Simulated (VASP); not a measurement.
# LiFeP (P4/nmm) in VASP: further runs

The runs below take LiFeP through relaxation of cell and atoms, single point, with PBE.

All numbers are computed with VASP 6.6.1; they aren't measurements. Logs are shortened: lines on timing, memory, paths and dates and some standing lists are left out, and cuts for length are marked.

## Step 1: The crystal as given

It takes space group P4/nmm (No. 129, tetragonal). Conventional cell: a = 3.667 Å, b = 3.667 Å, c = 5.829 Å, α = 90.00°, β = 90.00°, γ = 90.00°. Around Li (site symmetry 4mm) lie 5 P at 2.63 to 2.72 Å and 4 Fe at 2.72 Å. Fe (site symmetry -4m2) has 4 P at 2.19 Å as nearest neighbours. Around P (site symmetry 4mm) lie 4 Fe at 2.19 Å.

The cell comes from a database or a generator and needn't be the stable form of this composition.

## Step 2: Relaxation of cell and atoms, PBE

Contents of INCAR:

```
SYSTEM = LiFeP
ALGO = Normal ; EDIFF = 1E-6
EDIFFG = -0.04 ; ENCUT = 600
GGA = PE ; IBRION = 2
ISIF = 3 ; ISMEAR = 0
LASPH = .TRUE. ; LCHARG = .FALSE.
LREAL = .FALSE. ; LWAVE = .FALSE.
NELM = 100 ; NSW = 90
PREC = Accurate ; SIGMA = 0.1
```

Contents of KPOINTS:

```
k-points
0
G
  6 6 4
  0 0 0
```

Contents of POSCAR:

```
LiFeP
1.0
    3.6669254300      0.0000000000      0.0000000000
    0.0000000000      3.6669254300      0.0000000000
    0.0000000000      0.0000000000      5.8293037400
Li Fe P
2 2 2
Direct
    0.0000000000      0.5000000000      0.6545373800
    0.5000000000      0.0000000000      0.3454626200
    0.0000000000      0.0000000000      0.0000000000
    0.5000000000      0.5000000000      0.0000000000
    0.5000000000      0.0000000000      0.7957892400
    0.0000000000      0.5000000000      0.2042107700
```

Potentials or basis: VASP PAW PBE potentials, release 64 (Li_sv, Fe, P).

Run with:

```bash
cat potpaw_PBE.64/Li_sv/POTCAR potpaw_PBE.64/Fe/POTCAR potpaw_PBE.64/P/POTCAR > POTCAR
mpirun -np 1 vasp_std > vasp.out
```

OUTCAR:

```text
SYSTEM = LiFeP
   EDIFF = 1E-6
   EDIFFG = -0.04
   ENCUT = 600
   GGA = PE
   IBRION = 2
   ISIF = 3
   ISMEAR = 0
   LASPH = .TRUE.
   LREAL = .FALSE.
   NELM = 100
   NSW = 90
   PREC = Accurate

 ion  position               nearest neighbor table
   1  0.000  0.500  0.655-   6 2.63   5 2.72   5 2.72   5 2.72   5 2.72   3 2.72   4 2.72   4 2.72
                             3 2.72
   2  0.500  0.000  0.345-   5 2.63   6 2.72   6 2.72   6 2.72   6 2.72   3 2.72   3 2.72   4 2.72
                             4 2.72
   3  0.000  0.000  0.000-   5 2.19   5 2.19   6 2.19   6 2.19   4 2.59   4 2.59   4 2.59   4 2.59
                             2 2.72   1 2.72   2 2.72   1 2.72
   4  0.500  0.500  0.000-   5 2.19   5 2.19   6 2.19   6 2.19   3 2.59   3 2.59   3 2.59   3 2.59
                             1 2.72   2 2.72   2 2.72   1 2.72
   5  0.500  0.000  0.796-   3 2.19   4 2.19   4 2.19   3 2.19   2 2.63   1 2.72   1 2.72   1 2.72
                             1 2.72
   6  0.000  0.500  0.204-   3 2.19   4 2.19   3 2.19   4 2.19   1 2.63   2 2.72   2 2.72   2 2.72
                             2 2.72

  LATTYP: Found a simple tetragonal cell.
 ALAT       =     3.6669254300
 C/A-ratio  =     1.5896979230

  Lattice vectors:

 A1 = (   3.6669254300,   0.0000000000,   0.0000000000)
 A2 = (   0.0000000000,   3.6669254300,   0.0000000000)
 A3 = (   0.0000000000,   0.0000000000,   5.8293037400)

Analysis of symmetry for initial positions (statically):
=====================================================================
 Subroutine PRICEL returns:
 Original cell was already a primitive cell.

 Routine SETGRP: Setting up the symmetry group for a
 simple tetragonal supercell.

 Subroutine GETGRP returns: Found 16 space group operations
 (whereof  8 operations were pure point group operations)
 out of a pool of 16 trial point group operations.

The static configuration has the point symmetry D_2d.
 The point group associated with its full space group is D_4h.

Analysis of symmetry for dynamics (positions and initial velocities):
=====================================================================
 Subroutine PRICEL returns:
 Original cell was already a primitive cell.

 Routine SETGRP: Setting up the symmetry group for a
 simple tetragonal supercell.

 Subroutine GETGRP returns: Found 16 space group operations
 (whereof  8 operations were pure point group operations)
 out of a pool of 16 trial point group operations.

The dynamic configuration has the point symmetry D_2d.
 The point group associated with its full space group is D_4h.

 Subroutine INISYM returns: Found 16 space group operations
 (whereof  8 operations are pure point group operations),
 and found     1 'primitive' translations

----------------------------------------------------------------------------------------

                                     Primitive cell

  volume of cell :      78.3828

  direct lattice vectors                    reciprocal lattice vectors
     3.666925430  0.000000000  0.000000000     0.272708027  0.000000000  0.000000000
     0.000000000  3.666925430  0.000000000     0.000000000  0.272708027  0.000000000
     0.000000000  0.000000000  5.829303740     0.000000000  0.000000000  0.171547074

  length of vectors
     3.666925430  3.666925430  5.829303740     0.272708027  0.272708027  0.171547074

  position of ions in fractional coordinates (direct lattice)
     0.000000000  0.500000000  0.654537380
     0.500000000  0.000000000  0.345462620
     0.000000000  0.000000000  0.000000000
     0.500000000  0.500000000  0.000000000
     0.500000000  0.000000000  0.795789240
     0.000000000  0.500000000  0.204210770

  ion indices of the primitive-cell ions
   primitive index   ion index
                 1           1
                 2           2
                 3           3
                 4           4
                 5           5
                 6           6

----------------------------------------------------------------------------------------

 KPOINTS: k-points

Automatic generation of k-mesh.
 Grid dimensions read from file:
 generate k-points for:    6    6    4

 Generating k-lattice:

  Cartesian coordinates                     Fractional coordinates (reciprocal lattice)
     0.045451338  0.000000000  0.000000000     0.166666667  0.000000000  0.000000000
     0.000000000  0.045451338  0.000000000     0.000000000  0.166666667  0.000000000
     0.000000000  0.000000000  0.042886768     0.000000000  0.000000000  0.250000000

  Length of vectors
     0.045451338  0.045451338  0.042886768

  Shift w.r.t. Gamma in fractional coordinates (k-lattice)
     0.000000000  0.000000000  0.000000000

 Subroutine IBZKPT returns following result:
 ===========================================

 Found     30 irreducible k-points:

 Following reciprocal coordinates:
            Coordinates               Weight
  0.000000  0.000000  0.000000      1.000000
  0.166667  0.000000  0.000000      4.000000
  0.333333  0.000000  0.000000      4.000000
  0.500000  0.000000  0.000000      2.000000
  0.166667  0.166667  0.000000      4.000000
  0.333333  0.166667  0.000000      8.000000
[... 16 lines left out ...]
  0.333333  0.000000  0.500000      4.000000
  0.500000  0.000000  0.500000      2.000000
 [... further k-points ...]
   k-points           NKPTS =     30   k-points in BZ     NKDIM =     30   number of bands    NBANDS=     20
   number of dos      NEDOS =    301   number of ions     NIONS =      6
   total plane-waves  NPLWV =  43200
   dimension x,y,z NGX =    30 NGY =   30 NGZ =   48
   dimension x,y,z NGXF=    60 NGYF=   60 NGZF=   96
   ions per type =               2   2   2
   NGX,Y,Z   is equivalent  to a cutoff of  13.60, 13.60, 13.69 a.u.
   NGXF,Y,Z  is equivalent  to a cutoff of  27.20, 27.20, 27.38 a.u.
 SYSTEM =  LiFeP
   PREC   = accura    normal or accurate (medium, high low for compatibility)
   ISTART =      0    job   : 0-new  1-cont  2-samecut
   ICHARG =      2    charge: 1-file 2-atom 10-const
   ISPIN  =      1    spin polarized calculation?
   LNONCOLLINEAR =      F non collinear calculations
   LSORBIT =      F    spin-orbit coupling
   LASPH  =      T    aspherical Exc in radial PAW
   ENCUT  =  600.0 eV  44.10 Ry    6.64 a.u.   7.32  7.32 11.64*2*pi/ulx,y,z
   NELM   =    100;   NELMIN=  2; NELMDL= -5     # of ELM steps
   EDIFF  = 0.1E-05   stopping-criterion for ELM
   LREAL  =      F    real-space projection
   EDIFFG = -.4E-01   stopping-criterion for IOM
   NSW    =     90    number of steps for IOM
   IBRION =      2    ionic relax: 0-MD 1-quasi-New 2-CG
   NFREE  =      1    steps in history (QN), initial steepest desc. (CG)
   ISIF   =      3    stress and relaxation
   ISYM   =      2    0-nonsym 1-usesym 2-fastsym
   POTIM  = 0.5000    time-step for ionic-motion
   TEBEG  =    0.0;   TEEND  =   0.0 temperature during run
   PSTRESS=    0.0 pullay stress
   NELECT =      32.0000    total number of electrons
   NUPDOWN=      -1.0000    fix difference up-down
   EMIN   =  10.00;   EMAX   =-10.00  energy-range for DOS
   EFERMI =   0.00;   METHOD = LEGACY
   ISMEAR =     0;   SIGMA  =   0.10  broadening in eV -4-tet -1-fermi 0-gaus
   EFERMI_NEDOS =   21; number of points for ismear=-14 and -15
   IALGO  =     38    algorithm
   IMIX   =      4    mixing-type and parameters
     AMIX     =   0.40;   BMIX     =  1.00
     AMIX_MAG =   1.60;   BMIX_MAG =  1.00
  volume/ion in A,a.u.               =      13.06        88.16
  Fermi-wavevector in a.u.,A,eV,Ry     =   1.214464  2.295004 20.067534  1.474922
  Thomas-Fermi vector in A             =   2.349883
   LORBIT       =      0    0 simple, 1 ext, 2 COOP (PROOUT), +10 PAW based schemes
   GGA     = PE    functional components
   LHFCALC =     F    Hartree Fock is set to
   AEXX    =    0.0000 exact exchange contribution
   IVDW    =     0    specifies the selected vdW correction
   LEPSILON=     F    determine dielectric tensor
   LRPA    =     F    only Hartree local field effects (RPA)
 conjugate gradient relaxation of ions
 non-spin polarized calculation
 Gauss-broadening in eV      SIGMA  =   0.10
  energy-cutoff  :      600.00
  volume of cell :       78.38
 maximum number of plane-waves:      2663
 NGX is ok and might be reduce to    30
   NGX = 15   NGY = 15   NGZ = 23

--------------------------------------- Ionic step        1  -------------------------------------------

 number of electron      31.9999989 magnetization

 Free energy of the ion-electron system (eV)
  ---------------------------------------------------
  ext. energy  EPLUGINS =         0.00000000
  ---------------------------------------------------
  free energy    TOTEN  =       -35.05551920 eV

  energy without entropy =      -35.03447528  energy(sigma->0) =      -35.04499724

------------------------ aborting loop because EDIFF is reached ----------------------------------------

  FORCE on cell =-STRESS in cart. coord.  units (eV):
  Direction    XX          YY          ZZ          XY          YZ          ZX
  --------------------------------------------------------------------------------------
  -------------------------------------------------------------------------------------
  Total        1.8637276      1.8637276      1.2910030      0.0000000      0.0000000      0.0000000
  in kB       38.0953683     38.0953683     26.3886398      0.0000000      0.0000000      0.0000000
  external PRESSURE =      34.1931255 kB  Pullay stress =       0.0000000 kB
[... 185 lines left out ...]
  energy  without entropy=      -35.0598198104  energy(sigma->0) =      -35.07076268

--------------------------------------- Ionic step        6  -------------------------------------------

 number of electron      32.0000010 magnetization

 Free energy of the ion-electron system (eV)
  ---------------------------------------------------
  ext. energy  EPLUGINS =         0.00000000
  ---------------------------------------------------
  free energy    TOTEN  =       -35.08202398 eV

  energy without entropy =      -35.05978462  energy(sigma->0) =      -35.07090430

 E-fermi :   5.4360     XC(G=0): -10.4702

 val. band max:        5.4263823102   @ k =   0.1667   0.0000   0.2500
 cond. band min:       5.4430245600   @ k =   0.1667   0.0000   0.5000
 fundamental gap:      0.0166422499
 Fermi energy:         5.4359642341

 k-point     1 :       0.0000    0.0000    0.0000
  band No.  band energies     occupation
      1     -40.5247      2.00000
      2     -40.5161      2.00000
      3      -6.9110      2.00000
      4      -5.0175      2.00000
      5      -0.0921      2.00000
      6       0.8691      2.00000
[... 12 lines left out ...]
     19       8.9017      0.00000
[... 513 lines left out ...]
      4      -5.4425      2.00000
      5       0.0113      2.00000
      6       0.0113      2.00000
[... 12 lines left out ...]
     19       7.9778      0.00000
     20       7.9778      0.00000

 [... further k-points ...]

------------------------ aborting loop because EDIFF is reached ----------------------------------------

  FORCE on cell =-STRESS in cart. coord.  units (eV):
  Direction    XX          YY          ZZ          XY          YZ          ZX
  --------------------------------------------------------------------------------------
  -------------------------------------------------------------------------------------
  Total        0.0532791      0.0532791      0.0328935      0.0000000      0.0000000     -0.0000000
  in kB        1.0709103      1.0709103      0.6611606      0.0000000      0.0000000     -0.0000000
  external PRESSURE =       0.9343271 kB  Pullay stress =       0.0000000 kB
[... 21 lines left out ...]
  FREE ENERGIE OF THE ION-ELECTRON SYSTEM (eV)
  ---------------------------------------------------
  free  energy   TOTEN  =       -35.0820239845 eV

  energy  without entropy=      -35.0597846196  energy(sigma->0) =      -35.07090430

 reached required accuracy - stopping structural energy minimisation
```

It took 3.4 min on 1 thread of Intel Xeon Platinum 8488C (Sapphire Rapids), shared host; peak memory 0.24 GiB.

What came out:

* Free energy: -35.0820 eV
* Relaxed volume: 13.29 Å³/atom
* Relaxed cell: a = 3.690 Å, b = 3.690 Å, c = 5.855 Å, α = 90.00°, β = 90.00°, γ = 90.00°
* Space group after relaxing (to 0.05 Å): P4/nmm (No. 129)
* Energy gained by relaxing: 4.4 meV/atom
* Ionic steps: 6
* Pressure after relaxing: 0.1 GPa
* Largest force after relaxing: 0.005 eV/Å
* Band gap on the k mesh: none (metal or under the smearing width)

Forces in eV/Å, atoms in the order of the input:
```
Li   0.000  0.000 -0.005
Li   0.000  0.000  0.005
Fe   0.000  0.000  0.000
Fe   0.000  0.000  0.000
P    0.000  0.000  0.001
P    0.000  0.000 -0.001
```

The path:
| step | energy change (eV) | largest force (eV/Å) | pressure (GPa) | volume (Å³) |
| --- | --- | --- | --- | --- |
| 1 | 0.0000 | 0.5091 | 3.42 | 78.38 |
| 2 | -0.0101 | 0.2737 | -2.71 | 81.59 |
| 3 | -0.0259 | 0.0570 | -0.15 | 80.15 |
| 4 | -0.0258 | 0.0658 | -0.08 | 80.12 |
| 5 | -0.0262 | 0.0486 | -0.06 | 80.01 |
| 6 | -0.0265 | 0.0055 | 0.09 | 79.71 |

Final structure:
```xyz
6
Lattice="3.6899 0.0000 0.0000 0.0000 3.6899 0.0000 0.0000 0.0000 5.8545" Properties=species:S:1:pos:R:3 pbc="T T T"
Li    0.0000    1.8449    3.8297
Li    1.8449    0.0000    2.0248
Fe    0.0000    0.0000    0.0000
Fe    1.8449    1.8449    5.8545
P     1.8449    0.0000    4.6354
P     0.0000    1.8449    1.2192
```

Caveat: the cutoff is under 1.25 times the usual one of these potentials, so pressure, stress and relaxed cells hold a basis-set (Pulay) error.

## Step 3: Single point, PBE

Contents of INCAR:

```
PREC = Accurate ; ENCUT = 520
EDIFF = 1E-6 ; ISMEAR = 0
SIGMA = 0.1 ; LREAL = False
LASPH = True ; NELM = 100
ALGO = Normal ; ISIF = 2
LWAVE = False ; LCHARG = False
GGA = PE ; NBANDS = 25
```

Contents of KPOINTS:

```
Automatic mesh
0
Gamma
  6 6 4
```

POSCAR is that of step 2.

Potentials or basis: VASP PAW PBE potentials, release 64 (Li_sv, Fe, P).

Run with:

```bash
cat potpaw_PBE.64/Li_sv/POTCAR potpaw_PBE.64/Fe/POTCAR potpaw_PBE.64/P/POTCAR > POTCAR
mpirun -np 1 vasp_std > vasp.out
```

Wall time 55 s (1 thread of Intel Xeon Platinum 8488C (Sapphire Rapids), shared host); peak memory 0.21 GiB.

Results (log left out):

| Quantity | Value |
| --- | --- |
| Free energy | -35.0562 eV |
| Largest force | 0.508 eV/Å |
| Band gap on the k mesh | none (metal or under the smearing width) |

Forces in eV/Å, atoms in the order of the input:
```
Li   0.000  0.000 -0.044
Li   0.000  0.000  0.044
Fe   0.000  0.000  0.000
Fe   0.000  0.000  0.000
P    0.000  0.000 -0.508
P    0.000  0.000  0.508
```

Levels at points of the mesh, in eV from the Fermi level:
```tsv
k point	band 12	band 13	band 14	band 15	band 16	band 17	band 18	band 19	band 20	band 21
(0.00, 0.00, 0.00)	-0.75	-0.67	0.10	0.21	0.21	1.06	2.36	3.61	3.61	4.21
(0.50, 0.00, 0.00)	-1.46	-1.21	-1.21	-0.55	-0.55	1.09	1.09	2.45	2.45	5.15
(0.50, 0.50, 0.00)	-2.02	-2.01	-2.01	-0.55	-0.55	-0.24	-0.24	1.19	1.19	3.81
(0.00, 0.00, 0.50)	-0.68	-0.14	0.10	0.33	0.34	0.34	1.06	2.78	2.78	4.79
(0.50, 0.00, 0.50)	-1.47	-1.21	-1.21	-0.90	-0.90	2.01	2.01	2.65	2.65	4.06
(0.50, 0.50, 0.50)	-1.92	-1.75	-1.75	-0.95	-0.95	-0.24	-0.24	1.46	1.46	5.58
```

Caveat: the cutoff is under 1.25 times the usual one of these potentials, so pressure, stress and relaxed cells hold a basis-set (Pulay) error.
